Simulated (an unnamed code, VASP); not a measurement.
# Cross-check of Al36Ga13N48 (start site: Ga_i (6-fold void)) between VASP and the unnamed code, part 3 of 3

Wanted: the spread between two codes on one cell, functional and k mesh. Of the first pair: The cell is taken from a series of runs on this material, whose earlier steps may have relaxed, scaled, displaced or heated it; both programs get it as it stands.

VASP 6.6.1 and the unnamed code.

So far. Step 3 (VASP: single point, PBEsol, pair 1): The run ends at a pressure of 1.61 GPa, with forces up to 0.041 eV/Å. Step 6 (VASP: single point, PBEsol, start cell, pair 2): The run ends at a pressure of 0.98 GPa, with forces up to 7.2 eV/Å.

## (9) VASP: single point, PBEsol, relaxed atoms in a fixed cell, pair 3

Level of this step: PBEsol, spin-polarised from a ferromagnetic start; plane waves and PAW (Al, Ga_d, N) (VASP).

The same cell, functional and mesh now go to VASP, with its own data sets.

The input, INCAR:

```
SYSTEM = Al36Ga13N48
PREC = Accurate
ENCUT = 520
EDIFF = 1E-06
NELM = 200
ISMEAR = 0
SIGMA = 0.01
LREAL = Auto
ALGO = Normal
GGA = PS
NELECT = 515
NBANDS = 328
ISPIN = 2
MAGMOM = -0 -0 -0 0 0 0 0 0 -0 0 0 0 0 0 0 0 0 0 0 0 0 0 0 0 0 0 0 -0 0 0 0 0 0 -0 0 0 -0 0 -0 0 0 0 0 -0 0 -0 -0 0 0.12 -0 0 0.04 0.05 0 0 0 0 -0 0 -0 0.05 0 0 0 0 0 0.01 -0 0 0 0 0 0 0.06 0.06 -0 -0 0 0 0.01 0 0.06 0 0.01 -0 0 0 0 0 0 0 0.01 0 0 0 0 0
LORBIT = 11
LWAVE = .FALSE.
LCHARG = .FALSE.
ISIF = 2
ISYM = 0
NUPDOWN = 1
LASPH = .TRUE.
GGA_COMPAT = .FALSE.
NCORE = 2
```

The input, POSCAR:

```
Al36Ga13N48
1.0
   10.0869203600      0.0000000000      0.0002527800
    0.0000000000      9.3901567800      0.0000000000
   -0.0064481600      0.0000000000     10.8360190400
Al Ga N
36 13 48
Direct
    0.2346042100      0.1661431943      0.0673333100
    0.9958247063      0.1661889848      0.4199153908
    0.9967858212      0.9977731579      0.1641949634
    0.2490274441      0.1661650390      0.5861639491
[... 2 atom lines left out ...]
    0.2490629228      0.5014095345      0.0823261498
[... 1 atom line left out ...]
    0.9967666630      0.3346320422      0.1642030004
[... 3 atom lines left out ...]
    0.2490461032      0.8309219328      0.0822709744
[... 5 atom lines left out ...]
    0.7550585722      0.1661862441      0.0802381593
    0.5206539079      0.1662269330      0.4263837050
    0.5208233970      0.9930018625      0.1613712723
[... 1 atom line left out ...]
    0.5014730384      0.1662340774      0.9143023472
    0.5008963160      0.9976554810      0.6672402817
[... 1 atom line left out ...]
    0.5019036977      0.5013199064      0.4189505121
    0.5208106187      0.3394262321      0.1614603963
[... 2 atom lines left out ...]
    0.5009003443      0.3347686750      0.6672489995
[... 1 atom line left out ...]
    0.5019080719      0.8311013415      0.4189222645
    0.5007009539      0.6662219330      0.1659814635
[... 3 atom lines left out ...]
    0.2324276682      0.9831616338      0.3426268138
[... 1 atom line left out ...]
    0.2324031809      0.3491713153      0.3426154066
[... 3 atom lines left out ...]
    0.7544539779      0.9969960049      0.3342948754
[... 1 atom line left out ...]
    0.7544586665      0.3353067094      0.3343304363
[... 3 atom lines left out ...]
    0.3792923349      0.1661267640      0.2516373877
    0.0466423318      0.9982233154      0.3338956210
    0.0526620257      0.1662138742      0.0811916729
    0.3090822180      0.1662384629      0.4181022676
    0.3060678395      0.0029408180      0.1636184760
[... 2 atom lines left out ...]
    0.3130639529      0.1662422963      0.9153641065
    0.3122153727      0.9993546482      0.6613233410
    0.0466187814      0.3341521517      0.3338956717
[... 1 atom line left out ...]
    0.3133928618      0.5026804323      0.4223669954
    0.3061960379      0.3294138084      0.1637342052
[... 2 atom lines left out ...]
    0.3133708182      0.4986644149      0.9208686383
    0.3122165520      0.3330041973      0.6613236263
[... 2 atom lines left out ...]
    0.3133727543      0.8297055049      0.4223589132
    0.3118089450      0.6662001473      0.1635040373
[... 2 atom lines left out ...]
    0.3133692907      0.8338027422      0.9208447379
[... 1 atom line left out ...]
    0.5600540340      0.9961083124      0.3350082704
    0.5667320802      0.1662332954      0.0783362564
    0.8089429061      0.1662005582      0.4216215857
    0.8087504709      0.9984859939      0.1625279701
[... 1 atom line left out ...]
    0.5641590543      0.1662038172      0.5900879054
[... 2 atom lines left out ...]
    0.5600616239      0.3363151400      0.3350837372
    0.5641625873      0.5042670923      0.0809278738
[... 1 atom line left out ...]
    0.8087381145      0.3339037130      0.1625555293
[... 5 atom lines left out ...]
    0.5641787659      0.8281422154      0.0808905006
[... 5 atom lines left out ...]
    0.8121326318      0.6661724195      0.6635313790
```

The input, KPOINTS:

```
Points of the shifted mesh
1
Reciprocal
 0.2500000000  0.2500000000  0.2500000000 1
```

Potentials, in the order of the species: Al, Ga_d and N (PBE family, release 64).

Launch:

```
$ mpirun -np 8 vasp_std
```

What it wrote:

```text
[... set-up lines as in an earlier step ...]
 entering main loop
       N       E                     dE             d eps       ncg     rms          rms(c)
DAV:   1     0.750893392178E+04    0.75089E+04   -0.18553E+05  1312   0.202E+03
DAV:   2     0.143370451844E+04   -0.60752E+04   -0.56710E+04  1336   0.600E+02
DAV:   3    -0.579047458456E+03   -0.20128E+04   -0.18593E+04  1840   0.253E+02
DAV:   4    -0.822707630282E+03   -0.24366E+03   -0.24033E+03  1864   0.938E+01
DAV:   5    -0.834092448673E+03   -0.11385E+02   -0.11284E+02  1920   0.235E+01BRMIX: very serious problems
 the old and the new charge density differ
 old charge density:   517.00000 new  515.00001
    0.549E+01
DAV:   6    -0.732264449300E+03    0.10183E+03   -0.35140E+02  2504   0.613E+01    0.187E+01
DAV:   7    -0.733653453666E+03   -0.13890E+01   -0.42570E+01  1568   0.139E+01    0.133E+01
DAV:   8    -0.733068478100E+03    0.58498E+00   -0.59909E+00  2136   0.133E+01    0.318E+00
DAV:   9    -0.732899028575E+03    0.16945E+00   -0.91196E-01  2160   0.798E+00    0.118E+00
[...]
DAV:  17    -0.732922736061E+03   -0.51283E-05   -0.72333E-05  2264   0.596E-02    0.777E-03
DAV:  18    -0.732922739156E+03   -0.30950E-05   -0.40736E-05  1560   0.282E-02    0.581E-03
DAV:  19    -0.732922739195E+03   -0.39814E-07   -0.41162E-06  1128   0.101E-02
   1 F= -.73292274E+03 E0= -.73292274E+03  d E =-.163175E-14  mag=     1.0000
```

From OUTCAR (step 9):

```text
  FREE ENERGIE OF THE ION-ELECTRON SYSTEM (eV)
  ---------------------------------------------------
  free  energy   TOTEN  =      -732.9227391955 eV

  energy  without entropy=     -732.9227391955  energy(sigma->0) =     -732.92273920

 magnetization (x)
# of ion       s       p       d       tot
------------------------------------------
    1       -0.000  -0.000   0.000  -0.000
    2       -0.000  -0.000   0.000  -0.000
    3       -0.000  -0.000   0.000  -0.000
    4        0.002   0.004   0.000   0.006
    5        0.000   0.000   0.000   0.001
    6        0.000   0.000   0.000   0.000
    7        0.002   0.004   0.000   0.006
    8        0.000   0.000   0.000   0.001
    9       -0.000  -0.000   0.000  -0.000
   10        0.000   0.000   0.000   0.000
   11        0.000   0.000   0.000   0.000
   12        0.000   0.000   0.000   0.000
   13        0.002   0.003   0.000   0.006
[...]
--------------------------------------------------
tot          0.264   0.442   0.010   0.717
```

The run ends at a pressure of -0.39 GPa, with forces up to 0.052 eV/Å.

## (10) Comparison

What differs besides the data sets and the points named for the pairs above, as far as they apply: site moments are counted in spheres of each program's own size. Total energies have different zeros and are not compared.

The two programs side by side:

```
                             quantity  unnamed  VASP  difference
total moment, fixed by the input (μB)    1.00  1.00        0.00
                  moment on Ga49 (μB)    0.12  0.33       -0.21
                   moment on N82 (μB)    0.06  0.06        0.00
                   moment on N74 (μB)    0.06  0.06        0.00
                   moment on N75 (μB)    0.06  0.05        0.00
```

The largest component of a force difference here is 35 meV/Å. The cell carries a charge of +2 e against a uniform background, so its pressure also hangs on how the neutralising background is counted, and in a defect's cell a gap may be the spacing between its levels. The two runs ended with unlike total or site moments, perhaps in different magnetic states; the other differences may follow from that, so they don't measure the programs' precision.

## (11) What came out

```json
{
  "difference in gap on the k mesh (single point, PBEsol, pair 1)": "0.0013 eV",
  "r.m.s. force difference (single point, PBEsol, pair 1)": "6.3 meV/Å",
  "r.m.s. force difference (single point, PBEsol, start cell, pair 2)": "0.93 % of the r.m.s. force",
  "difference in moment on Ga49 (single point, PBEsol, relaxed atoms in a fixed cell, pair 3)": "-0.21 μB"
}
```

**Reading.** The r.m.s. force difference is 6.3 meV/Å (single point, PBEsol, pair 1), within the 12 meV/Å picked in this series as the mark of a large difference. The runs of the single point, PBEsol, relaxed atoms in a fixed cell, pair 3 pair ended with unlike moments, so it says little about numerical agreement. What causes the difference of the single point, PBEsol, relaxed atoms in a fixed cell, pair 3 pair stays open here. How closely two codes agree says nothing of how well the functional describes the real material.

[Lines on the potential files, build, host, timing and source positions are cut from VASP's logs without a mark.]

[Logs are printed without paths, hosts, clocks, repeated set-up lines and the standing remarks that a program may print on its own settings, such as how far it seeks lower states.]

[Hosts, paths, dates, database ids (printed as entryN), source tags and the programs' standing remarks are cut or masked in the printed files.]

[VASP runs that did not converge can be left out without a line of their own.]
